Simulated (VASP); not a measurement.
# TiAu (Pm-3m) in VASP: a series of runs

The runs below take TiAu through single point, with PBEsol.

All numbers are computed with VASP 6.6.1; they aren't measurements. Logs are shortened: lines on timing, memory, paths and dates and some standing lists are left out, and cuts for length are marked.

## 1. The cell of the first run

The structure is cubic, space group Pm-3m (No. 221). Conventional cell: a = 3.265 Å, b = 3.265 Å, c = 3.265 Å, α = 90.00°, β = 90.00°, γ = 90.00°. Within 3.7 Å of Ti (site symmetry m-3m) lie 8 Au at 2.83 Å and 6 Ti at 3.26 Å. Within 3.7 Å of Au (site symmetry m-3m) lie 8 Ti at 2.83 Å and 6 Au at 3.26 Å.

## 2. Single point, PBEsol

The input, INCAR:

```
SYSTEM = TiAu
ALGO = Normal
EDIFF = 1E-6
ENCUT = 500
GGA = PS
GGA_COMPAT = .False.
ISIF = 2
ISMEAR = 0
LASPH = .True.
LCHARG = .True.
LELF = .True.
LREAL = .False.
LVHAR = .True.
LWAVE = .False.
NBANDS = 18
NELM = 120
PREC = Accurate
SIGMA = 0.05
```

The input, KPOINTS:

```
k-points
0
Gamma
  10 10 10
  0 0 0
```

The input, POSCAR:

```
TiAu
1.0
    3.2648107106      0.0000000000      0.0000000000
    0.0000000000      3.2648107106      0.0000000000
    0.0000000000      0.0000000000      3.2648107106
Ti Au
1 1
Direct
    0.5000000000      0.5000000000      0.5000000000
    0.0000000000      0.0000000000      0.0000000000
```

Potentials or basis: VASP PAW PBE potentials, release 64 (Ti_sv, Au).

Command:

```bash
> cat potpaw_PBE.64/Ti_sv/POTCAR potpaw_PBE.64/Au/POTCAR > POTCAR
> mpirun -np 1 vasp_std > vasp.out
```

OUTCAR:

```text
SYSTEM = TiAu
   EDIFF = 1E-6
   ENCUT = 500
   GGA = PS
   ISIF = 2
   ISMEAR = 0
   LASPH = .True.
   LREAL = .False.
   NELM = 120
   PREC = Accurate

 ion  position               nearest neighbor table
   1  0.500  0.500  0.500-   2 2.83   2 2.83   2 2.83   2 2.83   2 2.83   2 2.83   2 2.83   2 2.83

   2  0.000  0.000  0.000-   1 2.83   1 2.83   1 2.83   1 2.83   1 2.83   1 2.83   1 2.83   1 2.83

  LATTYP: Found a simple cubic cell.
 ALAT       =     3.2648107106

  Lattice vectors:

 A1 = (   3.2648107106,   0.0000000000,   0.0000000000)
 A2 = (   0.0000000000,   3.2648107106,   0.0000000000)
 A3 = (   0.0000000000,   0.0000000000,   3.2648107106)

Analysis of symmetry for initial positions (statically):
=====================================================================
 Subroutine PRICEL returns:
 Original cell was already a primitive cell.

 Routine SETGRP: Setting up the symmetry group for a
 simple cubic supercell.

 Subroutine GETGRP returns: Found 48 space group operations
 (whereof 48 operations were pure point group operations)
 out of a pool of 48 trial point group operations.

The static configuration has the point symmetry O_h .

Analysis of symmetry for dynamics (positions and initial velocities):
=====================================================================
 Subroutine PRICEL returns:
 Original cell was already a primitive cell.

 Routine SETGRP: Setting up the symmetry group for a
 simple cubic supercell.

 Subroutine GETGRP returns: Found 48 space group operations
 (whereof 48 operations were pure point group operations)
 out of a pool of 48 trial point group operations.

The dynamic configuration has the point symmetry O_h .

 Subroutine INISYM returns: Found 48 space group operations
 (whereof 48 operations are pure point group operations),
 and found     1 'primitive' translations

----------------------------------------------------------------------------------------

                                     Primitive cell

  volume of cell :      34.7996

  direct lattice vectors                    reciprocal lattice vectors
     3.264810711  0.000000000  0.000000000     0.306296471  0.000000000  0.000000000
     0.000000000  3.264810711  0.000000000     0.000000000  0.306296471  0.000000000
     0.000000000  0.000000000  3.264810711     0.000000000  0.000000000  0.306296471

  length of vectors
     3.264810711  3.264810711  3.264810711     0.306296471  0.306296471  0.306296471

  position of ions in fractional coordinates (direct lattice)
     0.500000000  0.500000000  0.500000000
     0.000000000  0.000000000  0.000000000

  ion indices of the primitive-cell ions
   primitive index   ion index
                 1           1
                 2           2

----------------------------------------------------------------------------------------

 KPOINTS: k-points

Automatic generation of k-mesh.
 Grid dimensions read from file:
 generate k-points for:   10   10   10

 Generating k-lattice:

  Cartesian coordinates                     Fractional coordinates (reciprocal lattice)
     0.030629647  0.000000000  0.000000000     0.100000000  0.000000000  0.000000000
     0.000000000  0.030629647  0.000000000     0.000000000  0.100000000  0.000000000
     0.000000000  0.000000000  0.030629647     0.000000000  0.000000000  0.100000000

  Length of vectors
     0.030629647  0.030629647  0.030629647

  Shift w.r.t. Gamma in fractional coordinates (k-lattice)
     0.000000000  0.000000000  0.000000000

 Subroutine IBZKPT returns following result:
 ===========================================

 Found     56 irreducible k-points:

 Following reciprocal coordinates:
            Coordinates               Weight
  0.000000  0.000000  0.000000      1.000000
  0.100000  0.000000  0.000000      6.000000
  0.200000  0.000000  0.000000      6.000000
  0.300000  0.000000  0.000000      6.000000
  0.400000  0.000000  0.000000      6.000000
  0.500000  0.000000  0.000000      3.000000
[... 16 lines left out ...]
  0.200000  0.100000  0.100000     24.000000
  0.300000  0.100000  0.100000     24.000000
 [... further k-points ...]
   k-points           NKPTS =     56   k-points in BZ     NKDIM =     56   number of bands    NBANDS=     18
   number of dos      NEDOS =    301   number of ions     NIONS =      2
   total plane-waves  NPLWV =  13824
   dimension x,y,z NGX =    24 NGY =   24 NGZ =   24
   dimension x,y,z NGXF=    48 NGYF=   48 NGZF=   48
   ions per type =               1   1
   NGX,Y,Z   is equivalent  to a cutoff of  12.22, 12.22, 12.22 a.u.
   NGXF,Y,Z  is equivalent  to a cutoff of  24.44, 24.44, 24.44 a.u.
 SYSTEM =  TiAu
   PREC   = accura    normal or accurate (medium, high low for compatibility)
   ISTART =      0    job   : 0-new  1-cont  2-samecut
   ICHARG =      2    charge: 1-file 2-atom 10-const
   ISPIN  =      1    spin polarized calculation?
   LNONCOLLINEAR =      F non collinear calculations
   LSORBIT =      F    spin-orbit coupling
   LASPH  =      T    aspherical Exc in radial PAW
   ENCUT  =  500.0 eV  36.75 Ry    6.06 a.u.   5.95  5.95  5.95*2*pi/ulx,y,z
   NELM   =    120;   NELMIN=  2; NELMDL= -5     # of ELM steps
   EDIFF  = 0.1E-05   stopping-criterion for ELM
   LREAL  =      F    real-space projection
   EDIFFG = 0.1E-04   stopping-criterion for IOM
   NSW    =      0    number of steps for IOM
   IBRION =     -1    ionic relax: 0-MD 1-quasi-New 2-CG
   NFREE  =      0    steps in history (QN), initial steepest desc. (CG)
   ISIF   =      2    stress and relaxation
   ISYM   =      2    0-nonsym 1-usesym 2-fastsym
   POTIM  = 0.5000    time-step for ionic-motion
   TEBEG  =    0.0;   TEEND  =   0.0 temperature during run
   PSTRESS=    0.0 pullay stress
   NELECT =      23.0000    total number of electrons
   NUPDOWN=      -1.0000    fix difference up-down
   EMIN   =  10.00;   EMAX   =-10.00  energy-range for DOS
   EFERMI =   0.00;   METHOD = LEGACY
   ISMEAR =     0;   SIGMA  =   0.05  broadening in eV -4-tet -1-fermi 0-gaus
   EFERMI_NEDOS =   21; number of points for ismear=-14 and -15
   IALGO  =     38    algorithm
   IMIX   =      4    mixing-type and parameters
     AMIX     =   0.40;   BMIX     =  1.00
     AMIX_MAG =   1.60;   BMIX_MAG =  1.00
  volume/ion in A,a.u.               =      17.40       117.42
  Fermi-wavevector in a.u.,A,eV,Ry     =   1.426022  2.694790 27.667959  2.033538
  Thomas-Fermi vector in A             =   2.546343
   LORBIT       =      0    0 simple, 1 ext, 2 COOP (PROOUT), +10 PAW based schemes
   GGA     = PS    functional components
   LHFCALC =     F    Hartree Fock is set to
   AEXX    =    0.0000 exact exchange contribution
   IVDW    =     0    specifies the selected vdW correction
   LEPSILON=     F    determine dielectric tensor
   LRPA    =     F    only Hartree local field effects (RPA)
 non-spin polarized calculation
 Gauss-broadening in eV      SIGMA  =   0.05
  energy-cutoff  :      500.00
  volume of cell :       34.80
 maximum number of plane-waves:       912
 NGX is ok and might be reduce to    24
   NGX = 11   NGY = 11   NGZ = 11

 number of electron      23.0000004 magnetization

 Free energy of the ion-electron system (eV)
  ---------------------------------------------------
  ext. energy  EPLUGINS =         0.00000000
  ---------------------------------------------------
  free energy    TOTEN  =       -12.90931461 eV

  energy without entropy =      -12.90427763  energy(sigma->0) =      -12.90679612

 E-fermi :   9.0217     XC(G=0): -12.2081

 val. band max:        9.0172903828   @ k =   0.3000   0.3000   0.2000
 cond. band min:       9.0337287968   @ k =   0.5000   0.2000   0.2000
 fundamental gap:      0.0164384140
 Fermi energy:         9.0216618938

 k-point     1 :       0.0000    0.0000    0.0000
  band No.  band energies     occupation
      1     -48.2550      2.00000
      2     -24.5291      2.00000
      3     -24.5291      2.00000
      4     -24.5291      2.00000
      5       0.4156      2.00000
      6       2.8895      2.00000
[... 10 lines left out ...]
     17      15.6750      0.00000
     18      15.6750      0.00000

 k-point     2 :       0.1000    0.0000    0.0000
  band No.  band energies     occupation
      1     -48.2540      2.00000
      2     -24.5412      2.00000
      3     -24.5284      2.00000
      4     -24.5284      2.00000
      5       0.5881      2.00000
      6       2.9393      2.00000
[... 10 lines left out ...]
     17      16.1416      0.00000
     18      16.1416      0.00000

 k-point     3 :       0.2000    0.0000    0.0000
  band No.  band energies     occupation
      1     -48.2513      2.00000
      2     -24.5728      2.00000
      3     -24.5265      2.00000
      4     -24.5265      2.00000
      5       1.0764      2.00000
      6       3.0761      2.00000
[... 10 lines left out ...]
     17      17.3165      0.00000
     18      17.3165      0.00000

 k-point     4 :       0.3000    0.0000    0.0000
  band No.  band energies     occupation
      1     -48.2481      2.00000
      2     -24.6116      2.00000
      3     -24.5243      2.00000
      4     -24.5243      2.00000
      5       1.7654      2.00000
      6       3.2605      2.00000
[... 375 lines left out ...]
      4     -24.5385      2.00000
      5       0.9240      2.00000
      6       3.1080      2.00000
[... 10 lines left out ...]
     17      15.6457      0.00000
     18      15.6457      0.00000

 k-point    23 :       0.2000    0.1000    0.1000
  band No.  band energies     occupation
      1     -48.2494      2.00000
      2     -24.5707      2.00000
      3     -24.5377      2.00000
      4     -24.5366      2.00000
      5       1.3915      2.00000
      6       3.2283      2.00000
[... 10 lines left out ...]
     17      16.3724      0.00000
     18      16.7347      0.00000

 k-point    24 :       0.3000    0.1000    0.1000
  band No.  band energies     occupation
      1     -48.2462      2.00000
      2     -24.6087      2.00000
      3     -24.5346      2.00000
      4     -24.5343      2.00000
      5       2.0367      2.00000
      6       3.3905      2.00000
[... 10 lines left out ...]
     17      17.4422      0.00000
     18      18.1289      0.00000

 [... further k-points ...]

------------------------ aborting loop because EDIFF is reached ----------------------------------------

  FORCE on cell =-STRESS in cart. coord.  units (eV):
  Direction    XX          YY          ZZ          XY          YZ          ZX
  --------------------------------------------------------------------------------------
  -------------------------------------------------------------------------------------
  Total       -1.4131639     -1.4131639     -1.4131639      0.0000000     -0.0000000      0.0000000
  in kB      -65.0622517    -65.0622517    -65.0622517      0.0000000     -0.0000000      0.0000000
  external PRESSURE =     -65.0622517 kB  Pullay stress =       0.0000000 kB

 VOLUME and BASIS-vectors are now :
 -----------------------------------------------------------------------------
  energy-cutoff  :      500.00
  volume of cell :       34.80
      direct lattice vectors                 reciprocal lattice vectors
     3.264810711  0.000000000  0.000000000     0.306296471  0.000000000  0.000000000
     0.000000000  3.264810711  0.000000000     0.000000000  0.306296471  0.000000000
     0.000000000  0.000000000  3.264810711     0.000000000  0.000000000  0.306296471

 POSITION                                       TOTAL-FORCE (eV/Angst)
 -----------------------------------------------------------------------------------
      1.63241      1.63241      1.63241         0.000000      0.000000      0.000000
      0.00000      0.00000      0.00000         0.000000      0.000000      0.000000
 -----------------------------------------------------------------------------------
    total drift:                                0.000000      0.000000     -0.000000

  FREE ENERGIE OF THE ION-ELECTRON SYSTEM (eV)
  ---------------------------------------------------
  free  energy   TOTEN  =       -12.9093146133 eV

  energy  without entropy=      -12.9042776260  energy(sigma->0) =      -12.90679612
```

It took 22 s on 1 thread of Intel Xeon 8481C, shared host; peak memory 0.16 GiB.

Results:

* Free energy: -12.9093 eV
* Pressure: -6.5 GPa
* Band gap on the k mesh: zero (an odd number of electrons rules out a gap without spin polarisation)

Levels at points of the mesh, in eV from the Fermi level:
```tsv
k point	band 9	band 10	band 11	band 12	band 13	band 14	band 15	band 16
(0.00, 0.00, 0.00)	-4.30	-4.30	0.27	0.27	1.92	1.92	1.92	6.65
(0.50, 0.00, 0.00)	-4.02	-3.84	-2.39	-0.76	0.25	0.25	1.41	2.54
(0.50, 0.50, 0.00)	-3.29	-2.06	-0.31	-0.31	0.69	1.90	1.90	2.11
(0.50, 0.50, 0.50)	-3.25	-1.87	-1.87	-1.87	2.17	2.17	2.27	7.46
```

Caveat: the cell stands under tension; the PAW data sets were made with another functional, which shifts forces and pressure a little; spin-orbit coupling is left out, which moves the levels of the heavy elements.

## 3. Single point, PBEsol (16.67 Å³/atom)

This run uses another cell than the first one, of 16.67 Å³/atom.

The input, INCAR:

```
SYSTEM = TiAu
  ALGO = Normal
  EDIFF = 1E-6
  ENCUT = 500
  GGA = PS
  GGA_COMPAT = .FALSE.
  ISIF = 2
  ISMEAR = 0
  LASPH = .TRUE.
  LCHARG = .FALSE.
  LREAL = .FALSE.
  LWAVE = .FALSE.
  NBANDS = 18
  NELM = 120
  PREC = Accurate
  SIGMA = 0.05
```

The input, KPOINTS:

```
k-points
0
G
  10 10 10
  0 0 0
```

The input, POSCAR:

```
TiAu
1.0
    3.2183215307      0.0000000000      0.0000000000
    0.0000000000      3.2183215307      0.0000000000
    0.0000000000      0.0000000000      3.2183215307
Ti Au
1 1
Direct
    0.5000000000      0.5000000000      0.5000000000
    0.0000000000      0.0000000000      0.0000000000
```

Potentials or basis: VASP PAW PBE potentials, release 64 (Ti_sv, Au).

Command:

```bash
> cat potpaw_PBE.64/Ti_sv/POTCAR potpaw_PBE.64/Au/POTCAR > POTCAR
> mpirun -np 1 vasp_std > vasp.out
```

Wall time 14 s (1 thread of Intel Xeon 8481C, shared host); peak memory 0.16 GiB.

It converged, with:

```
Free energy            : -12.9407 eV
Pressure               : -0.3 GPa
Band gap on the k mesh : zero (an odd number of electrons rules out a gap without spin polarisation)
```

Levels at points of the mesh, in eV from the Fermi level:
```
           k point  band 9  band 10  band 11  band 12  band 13  band 14  band 15  band 16
(0.00, 0.00, 0.00)   -4.44    -4.44     0.30     0.30     2.05     2.05     2.05     6.85
(0.50, 0.00, 0.00)   -4.14    -3.99    -2.39    -0.84     0.25     0.25     1.48     2.71
(0.50, 0.50, 0.00)   -3.36    -2.08    -0.34    -0.34     0.75     2.04     2.04     2.24
(0.50, 0.50, 0.50)   -3.31    -2.00    -2.00    -2.00     2.30     2.30     2.47     7.74
```

Caveat: the PAW data sets were made with another functional, which shifts forces and pressure a little; spin-orbit coupling is left out, which moves the levels of the heavy elements.

The gap in the log of VASP goes by the Fermi energy; the results here count the filled bands.